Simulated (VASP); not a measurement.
# Li3Sb (Fm-3m) in VASP: notebook

Aim: see how the results for Li3Sb move with the level of theory and the settings. Levels: PBE, LDA. Tasks: single point, relaxation of cell and atoms.

All numbers are computed with VASP 6.6.1; they aren't measurements. Logs are shortened: lines on timing, memory, paths and dates and some standing lists are left out, and cuts for length are marked.

## (1) The structure

The structure is cubic, space group Fm-3m (No. 225). The conventional cell has a = 6.550 Å, b = 6.550 Å, c = 6.550 Å, α = 90.00°, β = 90.00°, γ = 90.00°. Li (site symmetry -43m) has 4 Li at 2.84 Å and 4 Sb at 2.84 Å as nearest neighbours. Li (site symmetry m-3m) has 8 Li at 2.84 Å as nearest neighbours. Sb (site symmetry m-3m) is surrounded by 8 Li at 2.84 Å.

## (2) Single point, PBE

File INCAR:

```
SYSTEM = Li3Sb
  ALGO = Normal
  EDIFF = 1E-7
  ENCUT = 520
  GGA = PE
  ISIF = 2
  ISMEAR = -1
  LASPH = .TRUE.
  LCHARG = .FALSE.
  LREAL = .FALSE.
  LWAVE = .FALSE.
  NBANDS = 15
  NELM = 100
  PREC = Accurate
  SIGMA = 0.02
```

File KPOINTS:

```
k-points
0
G
  6 6 6
  0 0 0
```

File POSCAR:

```
Li3Sb
1.0
    0.0000000000      3.2750331197      3.2750331197
    3.2750331197      0.0000000000      3.2750331197
    3.2750331197      3.2750331197      0.0000000000
Li Sb
3 1
Direct
    0.2500000000      0.2500000000      0.2500000000
    0.7500000000      0.7500000000      0.7500000000
    0.5000000000      0.5000000000      0.5000000000
    0.0000000000      0.0000000000      0.0000000000
```

Potentials or basis: VASP PAW PBE potentials, release 64 (Li_sv, Sb).

Started as:

```
cat potpaw_PBE.64/Li_sv/POTCAR potpaw_PBE.64/Sb/POTCAR > POTCAR
mpirun -np 1 vasp_std > vasp.out
```

OUTCAR:

```text
SYSTEM = Li3Sb
   EDIFF = 1E-7
   ENCUT = 520
   GGA = PE
   ISIF = 2
   ISMEAR = -1
   LASPH = .TRUE.
   LREAL = .FALSE.
   NELM = 100
   PREC = Accurate

 ion  position               nearest neighbor table
   1  0.250  0.250  0.250-   4 2.84   4 2.84   4 2.84   4 2.84
   2  0.750  0.750  0.750-   4 2.84   4 2.84   4 2.84   4 2.84
   3  0.500  0.500  0.500-
   4  0.000  0.000  0.000-   2 2.84   2 2.84   2 2.84   1 2.84   2 2.84   1 2.84   1 2.84   1 2.84

  LATTYP: Found a face centered cubic cell.
 ALAT       =     6.5500662394

  Lattice vectors:

 A1 = (   0.0000000000,   3.2750331197,   3.2750331197)
 A2 = (   3.2750331197,   0.0000000000,   3.2750331197)
 A3 = (   3.2750331197,   3.2750331197,   0.0000000000)

Analysis of symmetry for initial positions (statically):
=====================================================================
 Subroutine PRICEL returns:
 Original cell was already a primitive cell.

 Routine SETGRP: Setting up the symmetry group for a
 face centered cubic supercell.

 Subroutine GETGRP returns: Found 48 space group operations
 (whereof 48 operations were pure point group operations)
 out of a pool of 48 trial point group operations.

The static configuration has the point symmetry O_h .

Analysis of symmetry for dynamics (positions and initial velocities):
=====================================================================
 Subroutine PRICEL returns:
 Original cell was already a primitive cell.

 Routine SETGRP: Setting up the symmetry group for a
 face centered cubic supercell.

 Subroutine GETGRP returns: Found 48 space group operations
 (whereof 48 operations were pure point group operations)
 out of a pool of 48 trial point group operations.

The dynamic configuration has the point symmetry O_h .

 Subroutine INISYM returns: Found 48 space group operations
 (whereof 48 operations are pure point group operations),
 and found     1 'primitive' translations

----------------------------------------------------------------------------------------

                                     Primitive cell

  volume of cell :      70.2550

  direct lattice vectors                    reciprocal lattice vectors
     0.000000000  3.275033120  3.275033120    -0.152670212  0.152670212  0.152670212
     3.275033120  0.000000000  3.275033120     0.152670212 -0.152670212  0.152670212
     3.275033120  3.275033120  0.000000000     0.152670212  0.152670212 -0.152670212

  length of vectors
     4.631596255  4.631596255  4.631596255     0.264432564  0.264432564  0.264432564

  position of ions in fractional coordinates (direct lattice)
     0.250000000  0.250000000  0.250000000
     0.750000000  0.750000000  0.750000000
     0.500000000  0.500000000  0.500000000
     0.000000000  0.000000000  0.000000000

  ion indices of the primitive-cell ions
   primitive index   ion index
                 1           1
                 2           2
                 3           3
                 4           4

----------------------------------------------------------------------------------------

 KPOINTS: k-points

Automatic generation of k-mesh.
 Grid dimensions read from file:
 generate k-points for:    6    6    6

 Generating k-lattice:

  Cartesian coordinates                     Fractional coordinates (reciprocal lattice)
    -0.025445035  0.025445035  0.025445035     0.166666667  0.000000000  0.000000000
     0.025445035 -0.025445035  0.025445035     0.000000000  0.166666667  0.000000000
     0.025445035  0.025445035 -0.025445035     0.000000000  0.000000000  0.166666667

  Length of vectors
     0.044072094  0.044072094  0.044072094

  Shift w.r.t. Gamma in fractional coordinates (k-lattice)
     0.000000000  0.000000000  0.000000000

 Subroutine IBZKPT returns following result:
 ===========================================

 Found     16 irreducible k-points:

 Following reciprocal coordinates:
            Coordinates               Weight
  0.000000  0.000000  0.000000      1.000000
  0.166667  0.000000  0.000000      8.000000
  0.333333  0.000000  0.000000      8.000000
  0.500000  0.000000  0.000000      4.000000
  0.166667  0.166667  0.000000      6.000000
  0.333333  0.166667  0.000000     24.000000
[... 8 lines left out ...]
 -0.333333  0.333333  0.166667     24.000000
 -0.333333  0.500000  0.166667     12.000000
   k-points           NKPTS =     16   k-points in BZ     NKDIM =     16   number of bands    NBANDS=     15
   number of dos      NEDOS =    301   number of ions     NIONS =      4
   total plane-waves  NPLWV =  46656
   dimension x,y,z NGX =    36 NGY =   36 NGZ =   36
   dimension x,y,z NGXF=    72 NGYF=   72 NGZF=   72
   ions per type =               3   1
   NGX,Y,Z   is equivalent  to a cutoff of  12.92, 12.92, 12.92 a.u.
   NGXF,Y,Z  is equivalent  to a cutoff of  25.84, 25.84, 25.84 a.u.
 SYSTEM =  Li3Sb
   PREC   = accura    normal or accurate (medium, high low for compatibility)
   ISTART =      0    job   : 0-new  1-cont  2-samecut
   ICHARG =      2    charge: 1-file 2-atom 10-const
   ISPIN  =      1    spin polarized calculation?
   LNONCOLLINEAR =      F non collinear calculations
   LSORBIT =      F    spin-orbit coupling
   LASPH  =      T    aspherical Exc in radial PAW
   ENCUT  =  520.0 eV  38.22 Ry    6.18 a.u.   8.61  8.61  8.61*2*pi/ulx,y,z
   NELM   =    100;   NELMIN=  2; NELMDL= -5     # of ELM steps
   EDIFF  = 0.1E-06   stopping-criterion for ELM
   LREAL  =      F    real-space projection
   EDIFFG = 0.1E-05   stopping-criterion for IOM
   NSW    =      0    number of steps for IOM
   IBRION =     -1    ionic relax: 0-MD 1-quasi-New 2-CG
   NFREE  =      0    steps in history (QN), initial steepest desc. (CG)
   ISIF   =      2    stress and relaxation
   ISYM   =      2    0-nonsym 1-usesym 2-fastsym
   POTIM  = 0.5000    time-step for ionic-motion
   TEBEG  =    0.0;   TEEND  =   0.0 temperature during run
   PSTRESS=    0.0 pullay stress
   NELECT =      14.0000    total number of electrons
   NUPDOWN=      -1.0000    fix difference up-down
   EMIN   =  10.00;   EMAX   =-10.00  energy-range for DOS
   EFERMI =   0.00;   METHOD = LEGACY
   ISMEAR =    -1;   SIGMA  =   0.02  broadening in eV -4-tet -1-fermi 0-gaus
   EFERMI_NEDOS =   21; number of points for ismear=-14 and -15
   IALGO  =     38    algorithm
[... 5 lines left out ...]
  Thomas-Fermi vector in A             =   2.085130
   LORBIT       =      0    0 simple, 1 ext, 2 COOP (PROOUT), +10 PAW based schemes
   GGA     = PE    functional components
   LHFCALC =     F    Hartree Fock is set to
   AEXX    =    0.0000 exact exchange contribution
   IVDW    =     0    specifies the selected vdW correction
   LEPSILON=     F    determine dielectric tensor
   LRPA    =     F    only Hartree local field effects (RPA)
 non-spin polarized calculation
  energy-cutoff  :      520.00
  volume of cell :       70.25
 maximum number of plane-waves:      1917
 NGX is ok and might be reduce to    36
   NGX = 17   NGY = 17   NGZ = 17

 number of electron      13.9999997 magnetization

 Free energy of the ion-electron system (eV)
  ---------------------------------------------------
  ext. energy  EPLUGINS =         0.00000000
  ---------------------------------------------------
  free energy    TOTEN  =       -12.41632957 eV

  energy without entropy =      -12.41632957  energy(sigma->0) =      -12.41632957

 E-fermi :   4.3756     XC(G=0):  -8.6981

 val. band max:        4.0192897305   @ k =   0.0000   0.0000   0.0000
 cond. band min:       4.7341717683   @ k =   0.5000   0.5000   0.0000
 fundamental gap:      0.7148820378
 Fermi energy:         4.3755746381

 k-point     1 :       0.0000    0.0000    0.0000
  band No.  band energies     occupation
      1     -42.9273      2.00000
      2     -42.0584      2.00000
      3     -42.0498      2.00000
      4      -5.2690      2.00000
      5       4.0193      2.00000
      6       4.0193      2.00000
      7       4.0193      2.00000
      8       6.3289      0.00000
      9       6.9888      0.00000
     10       6.9888      0.00000
     11       6.9888      0.00000
     12       9.0011      0.00000
     13       9.0011      0.00000
     14       9.0011      0.00000
     15      11.1704      0.00000

 k-point     2 :       0.1667    0.0000    0.0000
  band No.  band energies     occupation
      1     -42.9272      2.00000
      2     -42.0579      2.00000
      3     -42.0503      2.00000
      4      -5.1280      2.00000
      5       2.5384      2.00000
      6       3.7917      2.00000
      7       3.7917      2.00000
      8       6.5210      0.00000
      9       7.2703      0.00000
     10       7.2703      0.00000
     11       8.3574      0.00000
     12       8.4373      0.00000
     13       8.4373      0.00000
     14       9.5586      0.00000
     15      12.7745      0.00000

 k-point     3 :       0.3333    0.0000    0.0000
  band No.  band energies     occupation
      1     -42.9270      2.00000
      2     -42.0563      2.00000
      3     -42.0520      2.00000
      4      -4.7938      2.00000
      5       0.8751      2.00000
      6       3.4845      2.00000
      7       3.4845      2.00000
      8       6.4089      0.00000
      9       6.5950      0.00000
     10       6.5950      0.00000
     11       9.5293      0.00000
     12       9.8112      0.00000
     13       9.8112      0.00000
     14      11.5555      0.00000
     15      14.5700      0.00000

 k-point     4 :       0.5000    0.0000    0.0000
  band No.  band energies     occupation
      1     -42.9269      2.00000
      2     -42.0542      2.00000
      3     -42.0541      2.00000
      4      -4.5873      2.00000
      5       0.2023      2.00000
      6       3.3737      2.00000
      7       3.3737      2.00000
      8       6.2349      0.00000
      9       6.2349      0.00000
     10       6.3596      0.00000
     11       9.8707      0.00000
     12      12.0154      0.00000
     13      12.0154      0.00000
     14      12.3967      0.00000
     15      12.3967      0.00000
[... 163 lines left out ...]
 k-point    14 :       0.5000    0.3333    0.1667
  band No.  band energies     occupation
      1     -42.9268      2.00000
      2     -42.0556      2.00000
      3     -42.0527      2.00000
      4      -4.5400      2.00000
      5       0.9949      2.00000
      6       1.7865      2.00000
      7       2.5343      2.00000
      8       6.2835      0.00000
      9       7.4299      0.00000
     10       7.9883      0.00000
     11       9.9332      0.00000
     12       9.9680      0.00000
     13      12.0905      0.00000
     14      12.1866      0.00000
     15      13.8708      0.00000

 k-point    15 :      -0.3333    0.3333    0.1667
  band No.  band energies     occupation
      1     -42.9268      2.00000
      2     -42.0541      2.00000
      3     -42.0541      2.00000
      4      -4.3871      2.00000
      5       0.7066      2.00000
      6       1.5635      2.00000
      7       2.1630      2.00000
      8       6.6838      0.00000
      9       7.0553      0.00000
     10       9.4925      0.00000
     11       9.6107      0.00000
     12       9.9269      0.00000
     13      11.3333      0.00000
     14      13.1054      0.00000
     15      13.2667      0.00000

 k-point    16 :      -0.3333    0.5000    0.1667
  band No.  band energies     occupation
      1     -42.9267      2.00000
      2     -42.0549      2.00000
      3     -42.0534      2.00000
      4      -4.3136      2.00000
      5       0.9069      2.00000
      6       1.4808      2.00000
      7       1.5943      2.00000
      8       5.9134      0.00000
      9       8.0110      0.00000
     10       8.6089      0.00000
     11      10.2936      0.00000
     12      11.3620      0.00000
     13      12.2765      0.00000
     14      12.8421      0.00000
     15      13.9957      0.00000

------------------------ aborting loop because EDIFF is reached ----------------------------------------

  FORCE on cell =-STRESS in cart. coord.  units (eV):
  Direction    XX          YY          ZZ          XY          YZ          ZX
  --------------------------------------------------------------------------------------
  -------------------------------------------------------------------------------------
  Total        0.0037895      0.0037895      0.0037895      0.0000000      0.0000000     -0.0000000
  in kB        0.0864214      0.0864214      0.0864214      0.0000000      0.0000000     -0.0000000
  external PRESSURE =       0.0864214 kB  Pullay stress =       0.0000000 kB

 VOLUME and BASIS-vectors are now :
 -----------------------------------------------------------------------------
  energy-cutoff  :      520.00
  volume of cell :       70.25
      direct lattice vectors                 reciprocal lattice vectors
     0.000000000  3.275033120  3.275033120    -0.152670212  0.152670212  0.152670212
     3.275033120  0.000000000  3.275033120     0.152670212 -0.152670212  0.152670212
     3.275033120  3.275033120  0.000000000     0.152670212  0.152670212 -0.152670212

 POSITION                                       TOTAL-FORCE (eV/Angst)
 -----------------------------------------------------------------------------------
      1.63752      1.63752      1.63752        -0.000000     -0.000000      0.000000
      4.91255      4.91255      4.91255         0.000000      0.000000     -0.000000
      3.27503      3.27503      3.27503        -0.000000     -0.000000     -0.000000
      0.00000      0.00000      0.00000        -0.000000     -0.000000     -0.000000
 -----------------------------------------------------------------------------------
    total drift:                                0.000000      0.000000      0.000000

  FREE ENERGIE OF THE ION-ELECTRON SYSTEM (eV)
  ---------------------------------------------------
  free  energy   TOTEN  =       -12.4163295742 eV

  energy  without entropy=      -12.4163295738  energy(sigma->0) =      -12.41632957
```

Wall time 15 s (1 thread of Intel Xeon 6975P-C (Granite Rapids), shared host); peak memory 0.2 GiB.

What came out:

```yaml
Free_energy: -12.4163 eV
Band_gap_on_the_k_mesh: 0.71 eV, indirect (least direct gap 2.31 eV)
```

Caveat: the cutoff is under 1.25 times the usual one of these potentials, so pressure, stress and relaxed cells hold a basis-set (Pulay) error; spin-orbit coupling is left out, which moves the levels of the heavy elements. A k mesh can miss the band edges.

## (3) Relaxation of cell and atoms, PBE

This run uses another cell than the first one, of 17.75 Å³/atom, 1.011 times its volume.

File INCAR:

```
SYSTEM = Li3Sb
ALGO     = Normal         ! electronic algorithm
EDIFF    = 1E-6           ! SCF threshold, eV
EDIFFG   = -0.005         ! ionic threshold
ENCUT    = 600            ! plane-wave cutoff, eV
GGA      = PE             ! functional
IBRION   = 2              ! ionic algorithm
ISIF     = 3              ! what is computed and relaxed
ISMEAR   = -1             ! smearing method
LASPH    = .True.         ! aspherical terms in the spheres
LCHARG   = .False.        ! write CHGCAR
LREAL    = .False.        ! projectors in reciprocal space
LWAVE    = .False.        ! write WAVECAR
NELM     = 100            ! most SCF steps
NSW      = 80             ! ionic steps
PREC     = Accurate       ! precision mode
SIGMA    = 0.02           ! smearing width, eV
```

File KPOINTS:

```
k-points
0
Gamma
  6 6 6
  0 0 0
```

File POSCAR:

```
Li3Sb
1.0
    0.0000000000      3.2865000000      3.2865000000
    3.2865000000      0.0000000000      3.2865000000
    3.2865000000      3.2865000000      0.0000000000
Li Sb
3 1
Direct
    0.2500000000      0.2500000000      0.2500000000
    0.7500000000      0.7500000000      0.7500000000
    0.5000000000      0.5000000000      0.5000000000
    0.0000000000      0.0000000000      0.0000000000
```

Potentials or basis: VASP PAW PBE potentials, release 64 (Li_sv, Sb).

Started as:

```
cat potpaw_PBE.64/Li_sv/POTCAR potpaw_PBE.64/Sb/POTCAR > POTCAR
mpirun -np 1 vasp_std > vasp.out
```

Run time: 34 s. Hardware: 1 thread of Intel Xeon 6975P-C (Granite Rapids), shared host; peak memory 0.23 GiB.

It converged, with:

- Free energy: -12.4160 eV
- Relaxed volume: 17.54 Å³/atom
- Relaxed cell: a = 4.629 Å, b = 4.629 Å, c = 4.629 Å, α = 60.00°, β = 60.00°, γ = 60.00°
- Space group after relaxing (to 0.05 Å): Fm-3m (No. 225)
- Energy gained by relaxing: 0.2 meV/atom
- Ionic steps: 3
- Pressure after relaxing: 0.0 GPa
- Band gap on the k mesh: 0.71 eV, indirect (least direct gap 2.32 eV)

The path:
```tsv
step	energy change (eV)	largest force (eV/Å)	pressure (GPa)	volume (Å³)
1	0.0000	0.0000	-0.38	71.00
2	-0.0008	0.0000	-0.19	70.57
3	-0.0010	0.0000	0.00	70.16
```

Final structure:
```yaml
crystal:
  lattice:
    - [0.00000, 3.27354, 3.27354]
    - [3.27354, 0.00000, 3.27354]
    - [3.27354, 3.27354, 0.00000]
  atoms:
    - { symbol: Li, position: [0.25000, 0.25000, 0.25000] }
    - { symbol: Li, position: [0.75000, 0.75000, 0.75000] }
    - { symbol: Li, position: [0.50000, 0.50000, 0.50000] }
    - { symbol: Sb, position: [0.00000, 0.00000, 0.00000] }
```

Levels at points of the mesh, in eV from the valence-band top:
```csv
k point,band 5,band 6,band 7,band 8,band 9,band 10
"(0.00, 0.00, 0.00)",0.00,0.00,0.00,2.32,2.97,2.97
"(0.50, 0.00, 0.00)",-3.82,-0.65,-0.65,2.21,2.21,2.34
"(0.50, 0.50, 0.00)",-3.35,-2.16,-2.16,0.71,3.03,7.00
```

Caveat: the cutoff is under 1.25 times the usual one of these potentials, so pressure, stress and relaxed cells hold a basis-set (Pulay) error; spin-orbit coupling is left out, which moves the levels of the heavy elements.

## (4) Single point, LDA

This run uses another cell than the first one, of 17.51 Å³/atom, 0.997 times its volume.

File INCAR:

```
PREC = Accurate
ENCUT = 520
EDIFF = 1E-7
ISMEAR = 0
SIGMA = 0.01
LREAL = False
LASPH = True
NELM = 100
ALGO = Fast
ISIF = 2
LWAVE = False
LCHARG = False
NBANDS = 15
```

File KPOINTS:

```
regular mesh
0
Gamma
  8 8 8
```

File POSCAR:

```
Li3Sb
1.0
    0.0000000000      3.2714634315      3.2714634315
    3.2714634315      0.0000000000      3.2714634315
    3.2714634315      3.2714634315      0.0000000000
Li Sb
3 1
Direct
    0.2500000000      0.2500000000      0.2500000000
    0.7500000000      0.7500000000      0.7500000000
    0.5000000000      0.5000000000      0.5000000000
    0.0000000000      0.0000000000      0.0000000000
```

Potentials or basis: VASP PAW LDA potentials, release 64 (Li_sv, Sb).

Started as:

```
cat potpaw_LDA.64/Li_sv/POTCAR potpaw_LDA.64/Sb/POTCAR > POTCAR
mpirun -np 1 vasp_std > vasp.out
```

Wall time 28 s (1 thread of Intel Xeon 6975P-C (Granite Rapids), shared host); peak memory 0.18 GiB.

The run converged. Its results:

- Free energy: -13.7213 eV
- Band gap on the k mesh: 0.74 eV, indirect (least direct gap 2.30 eV)

Levels at points of the mesh, in eV from the valence-band top:
| k point | band 4 | band 5 | band 6 | band 7 | band 8 | band 9 | band 10 | band 11 |
| --- | --- | --- | --- | --- | --- | --- | --- | --- |
| (0.00, 0.00, 0.00) | -9.32 | 0.00 | 0.00 | 0.00 | 2.30 | 2.95 | 2.95 | 2.95 |
| (0.50, 0.00, 0.00) | -8.66 | -3.79 | -0.65 | -0.65 | 2.20 | 2.20 | 2.33 | 5.86 |
| (0.50, 0.50, 0.00) | -8.40 | -3.32 | -2.17 | -2.17 | 0.74 | 3.09 | 6.94 | 6.94 |

Caveat: the cutoff is under 1.25 times the usual one of these potentials, so pressure, stress and relaxed cells hold a basis-set (Pulay) error; spin-orbit coupling is left out, which moves the levels of the heavy elements. A k mesh can miss the band edges.

## (5) Summary

| task | level | potentials or basis | cell | k mesh | cutoff (eV) | smearing | gap on the mesh (eV) |
| --- | --- | --- | --- | --- | --- | --- | --- |
| single point | PBE | VASP PAW PBE potentials, release 64 (Li_sv, Sb) | Fm-3m, 17.56 Å³/atom | 6 × 6 × 6 | 520 | fermi-dirac 0.02 eV | 0.71 |
| relaxation of cell and atoms | PBE | VASP PAW PBE potentials, release 64 (Li_sv, Sb) | relaxed | 6 × 6 × 6 | 600 | fermi-dirac 0.02 eV | 0.71 |
| single point | LDA | VASP PAW LDA potentials, release 64 (Li_sv, Sb) | Fm-3m, 17.51 Å³/atom | 8 × 8 × 8 | 520 | gaussian 0.01 eV | 0.74 |

Alike in all rows: no spin polarisation.

Caveats: the cutoff is under 1.25 times the usual one of these potentials, so pressure, stress and relaxed cells hold a basis-set (Pulay) error; spin-orbit coupling is left out, which moves the levels of the heavy elements.

Absolute energies hang on the potentials; compare differences alone.
